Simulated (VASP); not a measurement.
# LaC2 (I4/mmm) in VASP: notebook

Runs on LaC2. Level: PBEsol. Tasks: single point.

Everything below comes from runs of VASP 6.6.1. Logs are shortened: lines on timing, memory, paths and dates and some standing lists are left out, and cuts for length are marked.

### Step 1. The cell of the first run

Symmetry: I4/mmm, No. 139, tetragonal system. Conventional cell: a = 3.798 Å, b = 3.798 Å, c = 6.443 Å, α = 90.00°, β = 90.00°, γ = 90.00°. Within 3.4 Å of La (site symmetry 4/mmm) lie 10 C at 2.58 to 2.76 Å. Within 1.7 Å of C (site symmetry 4mm) lie 1 C at 1.29 Å.

### Step 2. Single point, PBEsol (15.49 Å³/atom)

The input, INCAR:

```
SYSTEM = LaC2
PREC = Accurate
ENCUT = 600
EDIFF = 1E-6
ISMEAR = 0
SIGMA = 0.1
LREAL = .False.
LASPH = .True.
NELM = 200
ALGO = Normal
ISIF = 2
LWAVE = .False.
LCHARG = .False.
GGA = PS
NBANDS = 16
GGA_COMPAT = .False.
LMAXMIX = 6
```

The input, KPOINTS:

```
regular mesh
0
Gamma
  16 16 16
  0 0 0
```

The input, POSCAR:

```
LaC2
1.0
   -1.8988321062      1.8988321062      3.2213538279
    1.8988321062     -1.8988321062      3.2213538279
    1.8988321062      1.8988321062     -3.2213538279
La C
1 2
Direct
    0.0000000000      0.0000000000      0.0000000000
    0.3997921345      0.3997921345      0.0000000000
    0.6002078655      0.6002078655      0.0000000000
```

Potentials or basis: VASP PAW PBE potentials, release 64 (La, C).

The run is started by

```bash
cat potpaw_PBE.64/La/POTCAR potpaw_PBE.64/C/POTCAR > POTCAR
mpirun -np 1 vasp_std > vasp.out
```

OUTCAR:

```text
SYSTEM = LaC2
   PREC = Accurate
   ENCUT = 600
   EDIFF = 1E-6
   ISMEAR = 0
   LREAL = .False.
   LASPH = .True.
   NELM = 200
   ISIF = 2
   GGA = PS

 ion  position               nearest neighbor table
   1  0.000  0.000  0.000-   2 2.58   3 2.58   3 2.76   2 2.76   3 2.76   3 2.76   3 2.76   2 2.76
                             2 2.76   2 2.76
   2  0.400  0.400  0.000-   3 1.29   1 2.58   1 2.76   1 2.76   1 2.76   1 2.76
   3  0.600  0.600  0.000-   2 1.29   1 2.58   1 2.76   1 2.76   1 2.76   1 2.76

  LATTYP: Found a body centered tetragonal cell.
 ALAT       =     3.7976642124
 C/A-ratio  =     1.6964921845

  Lattice vectors:

 A1 = (  -1.8988321062,   1.8988321062,   3.2213538279)
 A2 = (   1.8988321062,  -1.8988321062,   3.2213538279)
 A3 = (   1.8988321062,   1.8988321062,  -3.2213538279)

Analysis of symmetry for initial positions (statically):
=====================================================================
 Subroutine PRICEL returns:
 Original cell was already a primitive cell.

 Routine SETGRP: Setting up the symmetry group for a
 body centered tetragonal supercell.

 Subroutine GETGRP returns: Found 16 space group operations
 (whereof 16 operations were pure point group operations)
 out of a pool of 16 trial point group operations.

The static configuration has the point symmetry D_4h.

Analysis of symmetry for dynamics (positions and initial velocities):
=====================================================================
 Subroutine PRICEL returns:
 Original cell was already a primitive cell.

 Routine SETGRP: Setting up the symmetry group for a
 body centered tetragonal supercell.

 Subroutine GETGRP returns: Found 16 space group operations
 (whereof 16 operations were pure point group operations)
 out of a pool of 16 trial point group operations.

The dynamic configuration has the point symmetry D_4h.

 Subroutine INISYM returns: Found 16 space group operations
 (whereof 16 operations are pure point group operations),
 and found     1 'primitive' translations

----------------------------------------------------------------------------------------

                                     Primitive cell

  volume of cell :      46.4592

  direct lattice vectors                    reciprocal lattice vectors
    -1.898832106  1.898832106  3.221353828     0.000000000  0.263319752  0.155214244
     1.898832106 -1.898832106  3.221353828     0.263319752  0.000000000  0.155214244
     1.898832106  1.898832106 -3.221353828     0.263319752  0.263319752  0.000000000

  length of vectors
     4.193834429  4.193834429  4.193834429     0.305661175  0.305661175  0.372390365

  position of ions in fractional coordinates (direct lattice)
     0.000000000  0.000000000  0.000000000
     0.399792134  0.399792134  0.000000000
     0.600207866  0.600207866  0.000000000

  ion indices of the primitive-cell ions
   primitive index   ion index
                 1           1
                 2           2
                 3           3

----------------------------------------------------------------------------------------

 KPOINTS: regular mesh

Automatic generation of k-mesh.
 Grid dimensions read from file:
 generate k-points for:   16   16   16

 Generating k-lattice:

  Cartesian coordinates                     Fractional coordinates (reciprocal lattice)
     0.000000000  0.016457485  0.009700890     0.062500000  0.000000000  0.000000000
     0.016457485  0.000000000  0.009700890     0.000000000  0.062500000  0.000000000
     0.016457485  0.016457485  0.000000000     0.000000000  0.000000000  0.062500000

  Length of vectors
     0.019103823  0.019103823  0.023274398

  Shift w.r.t. Gamma in fractional coordinates (k-lattice)
     0.000000000  0.000000000  0.000000000

 Subroutine IBZKPT returns following result:
 ===========================================

 Found    349 irreducible k-points:

 Following reciprocal coordinates:
            Coordinates               Weight
  0.000000  0.000000  0.000000      1.000000
  0.062500  0.000000 -0.000000      8.000000
  0.125000  0.000000 -0.000000      8.000000
  0.187500  0.000000 -0.000000      8.000000
  0.250000  0.000000 -0.000000      8.000000
  0.312500  0.000000 -0.000000      8.000000
[... 16 lines left out ...]
 -0.125000  0.062500  0.000000     16.000000
 -0.062500  0.062500  0.000000      4.000000
 [... further k-points ...]
   k-points           NKPTS =    349   k-points in BZ     NKDIM =    349   number of bands    NBANDS=     16
   number of dos      NEDOS =    301   number of ions     NIONS =      3
   total plane-waves  NPLWV =  46656
   dimension x,y,z NGX =    36 NGY =   36 NGZ =   36
   dimension x,y,z NGXF=    72 NGYF=   72 NGZF=   72
   ions per type =               1   2
   NGX,Y,Z   is equivalent  to a cutoff of  14.27, 14.27, 14.27 a.u.
   NGXF,Y,Z  is equivalent  to a cutoff of  28.54, 28.54, 28.54 a.u.
 SYSTEM =  LaC2
   PREC   = accura    normal or accurate (medium, high low for compatibility)
   ISTART =      0    job   : 0-new  1-cont  2-samecut
   ICHARG =      2    charge: 1-file 2-atom 10-const
   ISPIN  =      1    spin polarized calculation?
   LNONCOLLINEAR =      F non collinear calculations
   LSORBIT =      F    spin-orbit coupling
   LASPH  =      T    aspherical Exc in radial PAW
   ENCUT  =  600.0 eV  44.10 Ry    6.64 a.u.   8.38  8.38  8.38*2*pi/ulx,y,z
   NELM   =    200;   NELMIN=  2; NELMDL= -5     # of ELM steps
   EDIFF  = 0.1E-05   stopping-criterion for ELM
   LREAL  =      F    real-space projection
   EDIFFG = 0.1E-04   stopping-criterion for IOM
   NSW    =      0    number of steps for IOM
   IBRION =     -1    ionic relax: 0-MD 1-quasi-New 2-CG
   NFREE  =      0    steps in history (QN), initial steepest desc. (CG)
   ISIF   =      2    stress and relaxation
   ISYM   =      2    0-nonsym 1-usesym 2-fastsym
   POTIM  = 0.5000    time-step for ionic-motion
   TEBEG  =    0.0;   TEEND  =   0.0 temperature during run
   PSTRESS=    0.0 pullay stress
   NELECT =      19.0000    total number of electrons
   NUPDOWN=      -1.0000    fix difference up-down
   EMIN   =  10.00;   EMAX   =-10.00  energy-range for DOS
   EFERMI =   0.00;   METHOD = LEGACY
   ISMEAR =     0;   SIGMA  =   0.10  broadening in eV -4-tet -1-fermi 0-gaus
   EFERMI_NEDOS =   21; number of points for ismear=-14 and -15
   IALGO  =     38    algorithm
   IMIX   =      4    mixing-type and parameters
     AMIX     =   0.40;   BMIX     =  1.00
     AMIX_MAG =   1.60;   BMIX_MAG =  1.00
  volume/ion in A,a.u.               =      15.49       104.51
  Fermi-wavevector in a.u.,A,eV,Ry     =   1.215166  2.296330 20.090740  1.476628
  Thomas-Fermi vector in A             =   2.350562
   LORBIT       =      0    0 simple, 1 ext, 2 COOP (PROOUT), +10 PAW based schemes
   GGA     = PS    functional components
   LHFCALC =     F    Hartree Fock is set to
   AEXX    =    0.0000 exact exchange contribution
   IVDW    =     0    specifies the selected vdW correction
   LEPSILON=     F    determine dielectric tensor
   LRPA    =     F    only Hartree local field effects (RPA)
 non-spin polarized calculation
 Gauss-broadening in eV      SIGMA  =   0.10
  energy-cutoff  :      600.00
  volume of cell :       46.46
 maximum number of plane-waves:      1575
 NGX is ok and might be reduce to    36
   NGX = 17   NGY = 17   NGZ = 17

 number of electron      19.0000000 magnetization

 Free energy of the ion-electron system (eV)
  ---------------------------------------------------
  ext. energy  EPLUGINS =         0.00000000
  ---------------------------------------------------
  free energy    TOTEN  =       -24.96930640 eV

  energy without entropy =      -24.96524808  energy(sigma->0) =      -24.96727724

 E-fermi :   7.9276     XC(G=0): -10.8206

 val. band max:        7.9254932542   @ k =  -0.0625  -0.0625   0.0625
 cond. band min:       7.9304181754   @ k =   0.3125   0.1875   0.1250
 fundamental gap:      0.0049249211
 Fermi energy:         7.9275569936

 k-point     1 :       0.0000    0.0000    0.0000
  band No.  band energies     occupation
      1     -24.0653      2.00000
      2      -7.5692      2.00000
      3      -7.5692      2.00000
      4      -7.4462      2.00000
      5      -6.8204      2.00000
      6       3.0300      2.00000
[... 8 lines left out ...]
     15      11.2147      0.00000
     16      11.2447      0.00000

 k-point     2 :       0.0625    0.0000   -0.0000
  band No.  band energies     occupation
      1     -24.0607      2.00000
      2      -7.7729      2.00000
      3      -7.5664      2.00000
      4      -7.4638      2.00000
      5      -6.6124      2.00000
      6       2.7252      2.00000
[... 8 lines left out ...]
     15      11.1906      0.00000
     16      11.2356      0.00000

 k-point     3 :       0.1250    0.0000   -0.0000
  band No.  band energies     occupation
      1     -24.0475      2.00000
      2      -8.1469      2.00000
      3      -7.5584      2.00000
      4      -7.4922      2.00000
      5      -6.2470      2.00000
      6       2.3961      2.00000
[... 8 lines left out ...]
     15      11.1853      0.00000
     16      11.2116      0.00000

 k-point     4 :       0.1875    0.0000   -0.0000
  band No.  band energies     occupation
      1     -24.0277      2.00000
      2      -8.5280      2.00000
      3      -7.5462      2.00000
      4      -7.5317      2.00000
      5      -5.8807      2.00000
      6       2.0874      2.00000
[... 8 lines left out ...]
     15      11.1894      0.00000
     16      11.2073      0.00000
[... 324 lines left out ...]
 k-point    22 :      -0.1875    0.0625    0.0000
  band No.  band energies     occupation
      1     -24.0278      2.00000
      2      -8.5069      2.00000
      3      -7.5921      2.00000
      4      -7.5120      2.00000
      5      -5.8581      2.00000
      6       2.3574      2.00000
[... 8 lines left out ...]
     15      11.1900      0.00000
     16      11.2359      0.00000

 k-point    23 :      -0.1250    0.0625    0.0000
  band No.  band energies     occupation
      1     -24.0464      2.00000
      2      -8.1614      2.00000
      3      -7.6029      2.00000
      4      -7.4780      2.00000
      5      -6.1864      2.00000
      6       2.7024      2.00000
[... 8 lines left out ...]
     15      11.1825      0.00000
     16      11.2448      0.00000

 k-point    24 :      -0.0625    0.0625    0.0000
  band No.  band energies     occupation
      1     -24.0579      2.00000
      2      -7.8691      2.00000
      3      -7.5962      2.00000
      4      -7.4572      2.00000
      5      -6.4872      2.00000
      6       3.0494      2.00000
[... 8 lines left out ...]
     15      11.1661      0.00000
     16      11.2587      0.00000

 [... further k-points ...]

------------------------ aborting loop because EDIFF is reached ----------------------------------------

  FORCE on cell =-STRESS in cart. coord.  units (eV):
  Direction    XX          YY          ZZ          XY          YZ          ZX
  --------------------------------------------------------------------------------------
  -------------------------------------------------------------------------------------
  Total        1.9903124      1.9903124      2.1313414      0.0000000     -0.0000000      0.0000000
  in kB       68.6373129     68.6373129     73.5007961      0.0000000     -0.0000000      0.0000000
  external PRESSURE =      70.2584740 kB  Pullay stress =       0.0000000 kB

 VOLUME and BASIS-vectors are now :
 -----------------------------------------------------------------------------
  energy-cutoff  :      600.00
  volume of cell :       46.46
      direct lattice vectors                 reciprocal lattice vectors
    -1.898832106  1.898832106  3.221353828     0.000000000  0.263319752  0.155214244
     1.898832106 -1.898832106  3.221353828     0.263319752  0.000000000  0.155214244
     1.898832106  1.898832106 -3.221353828     0.263319752  0.263319752  0.000000000

 POSITION                                       TOTAL-FORCE (eV/Angst)
 -----------------------------------------------------------------------------------
      0.00000      0.00000      0.00000        -0.000000     -0.000000      0.000000
      0.00000      0.00000      2.57574         0.000000      0.000000     -0.137218
      0.00000      0.00000      3.86696         0.000000      0.000000      0.137218
 -----------------------------------------------------------------------------------
    total drift:                               -0.000000      0.000000     -0.000000

  FREE ENERGIE OF THE ION-ELECTRON SYSTEM (eV)
  ---------------------------------------------------
  free  energy   TOTEN  =       -24.9693064010 eV

  energy  without entropy=      -24.9652480822  energy(sigma->0) =      -24.96727724
```

It took 6 min on 1 thread of Oxide Virtual Turin-like, shared host; peak memory 0.49 GiB.

Results:

| Item | Value |
| --- | --- |
| Free energy | -24.9693 eV |
| Pressure | 7.0 GPa |
| Largest force | 0.137 eV/Å |
| Band gap on the k mesh | zero (an odd number of electrons rules out a gap without spin polarisation) |

Forces on the atoms (eV/Å):
```
La   0.000  0.000  0.000
C    0.000  0.000 -0.137
C    0.000  0.000  0.137
```

Caveat: the cell stands under pressure; the PAW data sets were made with another functional, which shifts forces and pressure a little; spin-orbit coupling is left out, which moves the levels of the heavy elements; an odd number of electrons without spin polarisation forces a metal; a magnetic or distorted state may lie lower.

### Step 3. Single point, PBEsol (15.98 Å³/atom)

This run uses another cell than the first one, of 15.98 Å³/atom.

The input, INCAR:

```
  ALGO = Normal
  EDIFF = 1E-6
  ENCUT = 600
  GGA = PS
  GGA_COMPAT = F
  ISIF = 2
  ISMEAR = 0
  LASPH = T
  LCHARG = F
  LMAXMIX = 6
  LREAL = F
  LWAVE = F
  NBANDS = 16
  NELM = 200
  PREC = Accurate
  SIGMA = 0.1
```

The input, KPOINTS:

```
k-points
0
Gamma
  16 16 16
```

The input, POSCAR:

```
LaC2
1.0
   -1.9221589897      1.9221589897      3.2439699960
    1.9221589897     -1.9221589897      3.2439699960
    1.9221589897      1.9221589897     -3.2439699960
La C
1 2
Direct
    0.0000000000      0.0000000000      0.0000000000
    0.4003710595      0.4003710595      0.0000000000
    0.5996289405      0.5996289405      0.0000000000
```

Potentials or basis: VASP PAW PBE potentials, release 64 (La, C).

The run is started by

```bash
cat potpaw_PBE.64/La/POTCAR potpaw_PBE.64/C/POTCAR > POTCAR
mpirun -np 1 vasp_std > vasp.out
```

Wall time 8.5 min (1 thread of Oxide Virtual Turin-like, shared host); peak memory 0.5 GiB.

It converged, with:

```yaml
Free_energy: -25.0160 eV
Pressure: 3.2 GPa
Largest_force: 0.136 eV/Å
Band_gap_on_the_k_mesh: zero (an odd number of electrons rules out a gap without spin polarisation)
```

Forces on the atoms (eV/Å):
```
La   0.000  0.000  0.000
C    0.000  0.000 -0.136
C    0.000  0.000  0.136
```

Stress tensor (GPa, compression positive):
```
3.07 0.00 0.00
0.00 3.07 0.00
0.00 0.00 3.54
```

Levels at points of the mesh, in eV from the Fermi level:
| k point | band 8 | band 9 | band 10 | band 11 | band 12 | band 13 |
| --- | --- | --- | --- | --- | --- | --- |
| (0.00, 0.00, 0.00) | -3.09 | -3.09 | -0.12 | -0.12 | 0.55 | 2.26 |
| (0.50, 0.00, 0.00) | -4.63 | -2.08 | 1.19 | 1.72 | 2.45 | 2.95 |
| (0.50, 0.50, 0.00) | -3.33 | -2.87 | -2.42 | 2.56 | 2.67 | 2.73 |
| (0.50, 0.50, 0.50) | -3.25 | -2.55 | -0.76 | 2.75 | 2.80 | 2.82 |

Caveat: the cell stands under pressure; the PAW data sets were made with another functional, which shifts forces and pressure a little; spin-orbit coupling is left out, which moves the levels of the heavy elements; an odd number of electrons without spin polarisation forces a metal; a magnetic or distorted state may lie lower.

[end of part 1 of 2]
